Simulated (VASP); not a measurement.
# LuSeO3F (P1) in VASP: a series of runs, part 2 of 2

VASP 6.6.1. The steps go on from the part before.

## Step 3: Single point, PBEsol

The input, INCAR:

```
PREC = Accurate ; ENCUT = 520
EDIFF = 1E-6 ; ISMEAR = -1
SIGMA = 0.05 ; LREAL = Auto
LASPH = T ; NELM = 80
ALGO = Normal ; ISIF = 2
LWAVE = F ; LCHARG = T
GGA = PS ; LELF = T
LVHAR = T ; NBANDS = 130
```

The input, KPOINTS:

```
regular mesh
0
Gamma
  1 1 2
```

The input, POSCAR:

```
LuSeO3F
1.0
   -4.2994010000     -6.9267470000      0.0000000000
    4.2994010000     -6.9267470000      0.0000000000
   -0.6014240000      0.0000000000      6.5004590000
Lu Se O F
4 4 12 4
Direct
    0.1129354796      0.6363339827      0.6180332804
    0.9127922217      0.3528812611      0.3706507494
    0.5755175803      0.1532949489      0.6393087011
    0.4068943259      0.8430863649      0.3629128343
    0.7737832526      0.4949652668      0.8432481460
    0.2154226575      0.5549100831      0.1260218701
    0.3282753817      0.9126245674      0.8512321976
    0.6799363618      0.0693186637      0.1684496433
    0.0548076234      0.6976668065      0.9800231030
    0.8946837025      0.3653161213      0.0208446819
    0.9391515785      0.4831755254      0.6374472941
    0.2087383624      0.7259283722      0.3192543788
    0.0954415436      0.4804420566      0.3123779413
    0.7226741784      0.3398014685      0.6913204129
    0.6002089480      0.1830735943      0.9699776585
    0.4426773960      0.7943101827      0.0331053546
    0.4847485510      0.9249463606      0.6853516036
    0.7106026025      0.2165136903      0.3450371735
    0.4867936304      0.0724010391      0.3407913195
    0.2968690009      0.7657221403      0.6758753497
    0.3026602126      0.3653156785      0.7333943649
    0.6682681181      0.6170682743      0.3522828157
    0.8681448839      0.8756895596      0.6563382678
    0.1494122525      0.1008206490      0.3779117752
```

Potentials or basis: VASP PAW PBE potentials, release 64 (Lu, Se, O, F).

Run with:

```bash
> cat potpaw_PBE.64/Lu/POTCAR potpaw_PBE.64/Se/POTCAR potpaw_PBE.64/O/POTCAR potpaw_PBE.64/F/POTCAR > POTCAR
> mpirun -np 1 vasp_std > vasp.out
```

OUTCAR:

```text
PREC = Accurate
   ENCUT = 520
   EDIFF = 1E-6
   ISMEAR = -1
   LREAL = Auto
   LASPH = T
   NELM = 80
   ISIF = 2
   GGA = PS

 ion  position               nearest neighbor table
   1  0.113  0.636  0.618-  23 2.07  20 2.22  21 2.25  11 2.27  12 2.33  13 2.36   9 2.37   6 3.24
                             2 3.72
   2  0.913  0.353  0.371-  11 2.07  24 2.11  13 2.19  22 2.21  10 2.30  18 2.37  14 2.58   5 3.21
                             1 3.72
   3  0.576  0.153  0.639-  21 2.16  15 2.19  19 2.28  17 2.31  14 2.34  18 2.36  23 2.47   8 3.11
                             4 3.80
   4  0.407  0.843  0.363-  22 2.10  16 2.15  24 2.21  12 2.23  19 2.24  17 2.38  20 2.41   7 3.19
                             3 3.80
   5  0.774  0.495  0.843-  10 1.65  14 1.77  11 1.82   2 3.21
   6  0.215  0.555  0.126-   9 1.69  13 1.81  12 1.81   1 3.24
   7  0.328  0.913  0.851-  16 1.62  17 1.67  20 1.73   4 3.19
   8  0.680  0.069  0.168-  15 1.62  18 1.73  19 1.88   3 3.11
   9  0.055  0.698  0.980-   6 1.69   1 2.37
  10  0.895  0.365  0.021-   5 1.65   2 2.30
  11  0.939  0.483  0.637-   5 1.82   2 2.07   1 2.27
  12  0.209  0.726  0.319-   6 1.81   4 2.23   1 2.33
  13  0.095  0.480  0.312-   6 1.81   2 2.19   1 2.36
  14  0.723  0.340  0.691-   5 1.77   3 2.34   2 2.58
  15  0.600  0.183  0.970-   8 1.62   3 2.19
  16  0.443  0.794  0.033-   7 1.62   4 2.15
[... 356 lines left out ...]
      5     -25.1608      2.00000
      6     -25.0022      2.00000
[... 116 lines left out ...]
    123       5.9706      0.00000
    124       6.2198      0.00000
 [bands above 124 left out]

------------------------ aborting loop because EDIFF is reached ----------------------------------------

  FORCE on cell =-STRESS in cart. coord.  units (eV):
  Direction    XX          YY          ZZ          XY          YZ          ZX
  --------------------------------------------------------------------------------------
  -------------------------------------------------------------------------------------
  Total        0.7902860     -6.9483821      4.2135133      1.0454411     -1.6457452     -4.0419140
  in kB        3.2702696    -28.7529875     17.4358714      4.3261229     -6.8102317    -16.7257789
  external PRESSURE =      -2.6822822 kB  Pullay stress =       0.0000000 kB

 VOLUME and BASIS-vectors are now :
 -----------------------------------------------------------------------------
  energy-cutoff  :      520.00
  volume of cell :      387.18
      direct lattice vectors                 reciprocal lattice vectors
    -4.299401000 -6.926747000  0.000000000    -0.116295270 -0.072183956 -0.010759666
     4.299401000 -6.926747000  0.000000000     0.116295270 -0.072183956  0.010759666
    -0.601424000  0.000000000  6.500459000     0.000000000  0.000000000  0.153835291

 POSITION                                       TOTAL-FORCE (eV/Angst)
 -----------------------------------------------------------------------------------
      1.87860     -5.19000      4.01750         0.251613      0.487592      0.063808
     -2.63020     -8.76700      2.40940         0.483465      1.359508     -1.144468
     -2.19980     -5.04830      4.15580        -0.592642     -0.877085      0.082282
      1.65710     -8.65830      2.35910         0.365389      0.237695      1.051469
     -1.70590     -8.78830      5.48150        -0.350081      0.729095     -1.631372
      1.38380     -5.33590      0.81920         1.280528      0.214899      1.532364
[... 16 lines left out ...]
     -0.36230    -12.07910      4.26650         1.141504      0.017990     -0.236868
     -0.43620     -1.73330      2.45660        -0.236421      0.298486      0.027191
 -----------------------------------------------------------------------------------
    total drift:                                0.011479     -0.001803      0.004430

  FREE ENERGIE OF THE ION-ELECTRON SYSTEM (eV)
  ---------------------------------------------------
  free  energy   TOTEN  =      -160.3658641167 eV

  energy  without entropy=     -160.3658641167  energy(sigma->0) =     -160.36586412
```

OSZICAR:

```text
N       E                     dE             d eps       ncg     rms          rms(c)
DAV:   1     0.503399040944E+04    0.50340E+04   -0.66817E+04   856   0.495E+03
DAV:   2     0.143601952710E+04   -0.35980E+04   -0.33394E+04   752   0.154E+03
DAV:   3     0.109200088448E+03   -0.13268E+04   -0.12250E+04   648   0.457E+02
[... 12 lines left out ...]
DAV:  16    -0.160365830788E+03   -0.39338E-04   -0.28607E-04   768   0.193E-01    0.206E-02
DAV:  17    -0.160365849180E+03   -0.18392E-04   -0.81337E-05   736   0.150E-01    0.107E-02
DAV:  18    -0.160365858509E+03   -0.93288E-05   -0.38355E-05   648   0.772E-02    0.513E-03
DAV:  19    -0.160365863653E+03   -0.51436E-05   -0.41109E-05   568   0.314E-02    0.528E-03
DAV:  20    -0.160365864117E+03   -0.46413E-06   -0.30996E-06   456   0.432E-02
   1 F= -.16036586E+03 E0= -.16036586E+03  d E =-.160137E-10
```

stdout:

```text
POSCAR found type information on POSCAR LuSeO F
 POSCAR found :  4 types and      24 ions
 scaLAPACK will be used
 -----------------------------------------------------------------------------
|                                                                             |
|                                                                             |
|     You enforced a specific xc type in the INCAR file but a different       |
|     I HOPE YOU KNOW WHAT YOU ARE DOING!                                     |
|                                                                             |
 -----------------------------------------------------------------------------

 LDA part: xc-table for (Slater+PW92), standard interpolation
 POSCAR, INCAR and KPOINTS ok, starting setup
 FFT: planning ... GRIDC
 FFT: planning ... GRID_SOFT
 FFT: planning ... GRID
 WAVECAR not read
 entering main loop
```

It took 8.3 min on 1 thread of Oxide Virtual Turin-like, shared host; peak memory 0.47 GiB.

Results:

```
Free energy            : -160.3659 eV
Pressure               : -0.3 GPa
Largest force          : 3.818 eV/Å
Band gap on the k mesh : 3.78 eV
```

Forces in eV/Å, atoms in the order of the input:
```
Lu   0.252  0.488  0.064
Lu   0.483  1.360 -1.144
Lu  -0.593 -0.877  0.082
Lu   0.365  0.238  1.051
Se  -0.350  0.729 -1.631
Se   1.281  0.215  1.532
Se   3.634  0.923 -0.722
Se  -1.880  1.375  1.968
O   -0.718  0.222 -0.261
O   -0.742 -0.073  0.663
O    0.337 -0.386  2.319
O   -1.003  0.977 -0.576
O   -0.036 -1.615 -0.937
O    0.222 -0.756  0.003
O    1.523  0.126 -0.856
O   -2.058  0.116  1.493
O   -0.428 -2.025 -0.925
O    0.157  0.202 -0.070
O   -0.728 -1.461 -1.047
O   -0.462  0.355 -0.161
F   -0.259 -0.493 -0.558
F    0.098  0.044 -0.078
F    1.142  0.018 -0.237
F   -0.236  0.298  0.027
```

Levels at points of the mesh, in eV from the valence-band top:
| k point | band 108 | band 109 | band 110 | band 111 | band 112 | band 113 | band 114 | band 115 | band 116 | band 117 |
| --- | --- | --- | --- | --- | --- | --- | --- | --- | --- | --- |
| (0.00, 0.00, 0.00) | -0.68 | -0.67 | -0.52 | -0.17 | 0.00 | 3.78 | 4.02 | 4.20 | 4.65 | 4.77 |
| (0.00, 0.00, 0.50) | -0.73 | -0.59 | -0.54 | -0.28 | -0.06 | 3.97 | 4.21 | 4.41 | 4.55 | 4.83 |

Caveat: the k points lie up to 0.86 Å⁻¹ apart; the PAW data sets were made with another functional, which shifts forces and pressure a little; spin-orbit coupling is left out, which moves the levels of the heavy elements. A k mesh can miss the band edges.

## Step 4: Single point, PBEsol

The input, INCAR:

```
PREC = Accurate
ENCUT = 520
EDIFF = 1E-6
ISMEAR = -1
SIGMA = 0.05
LREAL = Auto
LASPH = True
NELM = 80
ALGO = Normal
ISIF = 2
LWAVE = False
LCHARG = False
GGA = PS
NBANDS = 130
```

The input, KPOINTS:

```
Automatic mesh
0
Gamma
  1 1 2
```

The input, POSCAR:

```
LuSeO3F
1.0
   -4.2994010000     -6.9267470000      0.0000000000
    4.2994010000     -6.9267470000      0.0000000000
   -0.6014240000      0.0000000000      6.5004590000
Lu Se O F
4 4 12 4
Direct
    0.1085272220      0.6363534557      0.6111106923
    0.9132399301      0.3525057367      0.3599438132
    0.5719865620      0.1626584308      0.6516770585
    0.4106347283      0.8373681221      0.3704507636
    0.7694478204      0.4939590862      0.8454326071
    0.2109134115      0.5696694508      0.1240989290
    0.3373558490      0.8977405101      0.8428635578
    0.6752487588      0.0668889287      0.1682958080
    0.0604647426      0.7011914865      0.9518097107
    0.9073525460      0.3582920632      0.0308747428
    0.9454901419      0.4882420270      0.6898743612
    0.2219875825      0.7034829161      0.3251308869
    0.1054912322      0.4672018372      0.3188082565
    0.7160519986      0.3586371736      0.6677989970
    0.5447536623      0.2109112985      1.0039137236
    0.4442212280      0.7849127363      0.0335360934
    0.5074977798      0.9168649117      0.7123650807
    0.7137731340      0.2197819677      0.3374223266
    0.5087149777      0.0643101378      0.3279306892
    0.3425810916      0.7187973592      0.6792289591
    0.3121974350      0.3780255513      0.7181646711
    0.6901400120      0.6272316201      0.3580362556
    0.8311456130      0.9083722300      0.6172487204
    0.1397901893      0.0774979547      0.3835575303
```

Run with:

```bash
> cat potpaw_PBE.64/Lu/POTCAR potpaw_PBE.64/Se/POTCAR potpaw_PBE.64/O/POTCAR potpaw_PBE.64/F/POTCAR > POTCAR
> mpirun -np 1 vasp_std > vasp.out
```

It took 8.2 min on 1 thread of Oxide Virtual Turin-like, shared host; peak memory 0.48 GiB.

The run converged. Its results:

| Item | Value |
| --- | --- |
| Free energy | -160.0659 eV |
| Pressure | -1.3 GPa |
| Largest force | 2.918 eV/Å |
| Band gap on the k mesh | 3.22 eV |

Forces in eV/Å, atoms in the order of the input:
```
Lu   0.677  0.419  0.553
Lu   0.249  0.990  0.255
Lu  -1.244 -1.314 -0.303
Lu  -0.169 -0.376  0.143
Se  -1.129  0.533  1.053
Se  -0.828  2.336 -1.026
Se   2.438  1.574 -0.246
Se  -0.718 -1.987 -0.257
O   -0.477 -0.218  1.767
O    0.784  0.590 -0.862
O   -0.125 -0.353 -1.426
O    0.735 -1.033  0.498
O    0.614 -1.834 -0.975
O   -0.587 -0.233  0.693
O    0.126 -0.014 -1.449
O   -1.231  0.154  2.641
O    0.151 -1.514 -1.744
O   -0.302  0.874 -0.262
O    0.282  1.950  1.832
O    0.654 -0.158 -0.751
F    0.543  0.040 -0.407
F    0.588  0.142 -0.037
F   -0.788 -0.279  0.135
F   -0.241 -0.289  0.175
```

Stress tensor (GPa, compression positive):
```
-1.46  0.94  1.57
 0.94 -2.36  0.72
 1.57  0.72 -0.22
```

Levels at points of the mesh, in eV from the valence-band top:
| k point | band 108 | band 109 | band 110 | band 111 | band 112 | band 113 | band 114 | band 115 | band 116 | band 117 |
| --- | --- | --- | --- | --- | --- | --- | --- | --- | --- | --- |
| (0.00, 0.00, 0.00) | -0.81 | -0.73 | -0.50 | -0.16 | 0.00 | 3.22 | 4.21 | 4.37 | 4.59 | 4.80 |
| (0.00, 0.00, 0.50) | -0.87 | -0.63 | -0.51 | -0.31 | -0.04 | 3.38 | 4.07 | 4.48 | 4.58 | 4.63 |

Caveat: the k points lie up to 0.86 Å⁻¹ apart; the PAW data sets were made with another functional, which shifts forces and pressure a little; spin-orbit coupling is left out, which moves the levels of the heavy elements.

## Step 5: Single point, PBEsol

The input, INCAR:

```
PREC = Accurate ; ENCUT = 520
EDIFF = 1E-7 ; ISMEAR = -1
SIGMA = 0.05 ; LREAL = Auto
LASPH = True ; NELM = 80
ALGO = Normal ; ISIF = 2
LWAVE = False ; LCHARG = True
GGA = PS ; LELF = True
LVHAR = True ; NBANDS = 130
```

The input, KPOINTS:

```
regular mesh
0
Gamma
  1 1 2
```

The input, POSCAR:

```
LuSeO3F
1.0
   -4.2994010000     -6.9267470000      0.0000000000
    4.2994010000     -6.9267470000      0.0000000000
   -0.6014240000      0.0000000000      6.5004590000
Lu Se O F
4 4 12 4
Direct
    0.0992830025      0.6454533074      0.6150488758
    0.9063381430      0.3511496792      0.3623436437
    0.5895524076      0.1571473058      0.6448313881
    0.4102706617      0.8406339837      0.3762811211
    0.7862913531      0.4778807034      0.8377100756
    0.2141776687      0.5583927746      0.1293908630
    0.3156554053      0.9151676636      0.8522167435
    0.6817478907      0.0614292457      0.1702648998
    0.0630151533      0.6904987255      0.9768540960
    0.8909744440      0.3407581427      0.0207831478
    0.9337835576      0.4886301670      0.6542922584
    0.2274841025      0.7050026766      0.3123317907
    0.0686795776      0.5029596060      0.3001941863
    0.7468516895      0.3187567411      0.6929356835
    0.5660226469      0.1813700325      0.9762233713
    0.4579938521      0.7753123448      0.0318900558
    0.4606320574      0.9594429071      0.6793674108
    0.7033351170      0.2228716580      0.3415143454
    0.5148751451      0.0556668424      0.3391606654
    0.3046669953      0.7547047415      0.6650761123
    0.3229651014      0.3796302150      0.6769368132
    0.6722888269      0.6217673873      0.3521443640
    0.8696685903      0.8949981429      0.6416469975
    0.1458812432      0.1052756129      0.3942644666
```

Run with:

```bash
> cat potpaw_PBE.64/Lu/POTCAR potpaw_PBE.64/Se/POTCAR potpaw_PBE.64/O/POTCAR potpaw_PBE.64/F/POTCAR > POTCAR
> mpirun -np 1 vasp_std > vasp.out
```

Run time: 8.9 min. Hardware: 1 thread of Oxide Virtual Turin-like, shared host; peak memory 0.48 GiB.

It converged, with:

* Free energy: -161.3398 eV
* Pressure: -0.2 GPa
* Largest force: 2.682 eV/Å
* Band gap on the k mesh: 3.65 eV

Forces on the atoms (eV/Å):
```
Lu  -0.714  0.200 -0.227
Lu   0.272  0.617 -0.491
Lu  -0.313 -0.429 -0.249
Lu   0.716  0.106 -0.271
Se   1.533  1.657  1.449
Se  -1.328  1.956  0.161
Se  -1.422  0.070  0.352
Se  -0.184 -0.647 -0.376
O    1.018 -0.078 -1.373
O   -1.117 -0.508  0.889
O   -1.041 -1.412 -0.698
O    0.490 -0.679  1.233
O   -0.250 -1.181 -0.054
O    0.114 -0.102 -0.985
O   -0.147  0.211  0.661
O    1.835 -0.145 -1.089
O   -0.084  0.503  0.794
O   -0.274  0.143 -0.463
O   -0.120  0.377 -0.134
O    0.288 -0.795  0.844
F    0.140 -0.173 -0.005
F   -0.129  0.039  0.168
F    1.180  0.124  0.032
F   -0.462  0.149 -0.168
```

Stress tensor (GPa, compression positive):
```
 0.37  0.52  0.72
 0.52 -1.72 -0.45
 0.72 -0.45  0.71
```

Levels at points of the mesh, in eV from the valence-band top:
| k point | band 110 | band 111 | band 112 | band 113 | band 114 | band 115 |
| --- | --- | --- | --- | --- | --- | --- |
| (0.00, 0.00, 0.00) | -0.71 | -0.20 | 0.00 | 3.65 | 3.95 | 4.36 |
| (0.00, 0.00, 0.50) | -0.63 | -0.37 | -0.10 | 3.80 | 4.24 | 4.30 |

Caveat: the k points lie up to 0.86 Å⁻¹ apart; the atoms stand as in a frame of molecular dynamics; the PAW data sets were made with another functional, which shifts forces and pressure a little; spin-orbit coupling is left out, which moves the levels of the heavy elements. A k mesh can miss the band edges.

## Step 6: The runs side by side

| cell | gap on the mesh (eV) | pressure (GPa) | largest force (eV/Å) |
| --- | --- | --- | --- |
| as given, atomic positions A | 3.88 | -0.1 | 2.67 |
| as given, atomic positions B | 3.78 | -0.3 | 3.82 |
| as given, atomic positions C | 3.22 | -1.3 | 2.92 |
| as given, atomic positions D | 3.65 | -0.2 | 2.68 |

Alike in all rows: task single point; level PBEsol; potentials or basis VASP PAW PBE potentials, release 64 (Lu, Se, O, F); no spin polarisation; k mesh 1 × 1 × 2; cutoff (eV) 520; smearing fermi-dirac 0.05 eV.

Caveats: all runs use coarse meshes; the PAW data sets were made with another functional, which shifts forces and pressure a little; spin-orbit coupling is left out, which moves the levels of the heavy elements; the atoms stand as in a frame of molecular dynamics (at least some runs).

Total energies depend on the potentials used, so only differences within one code and one set of settings carry meaning.
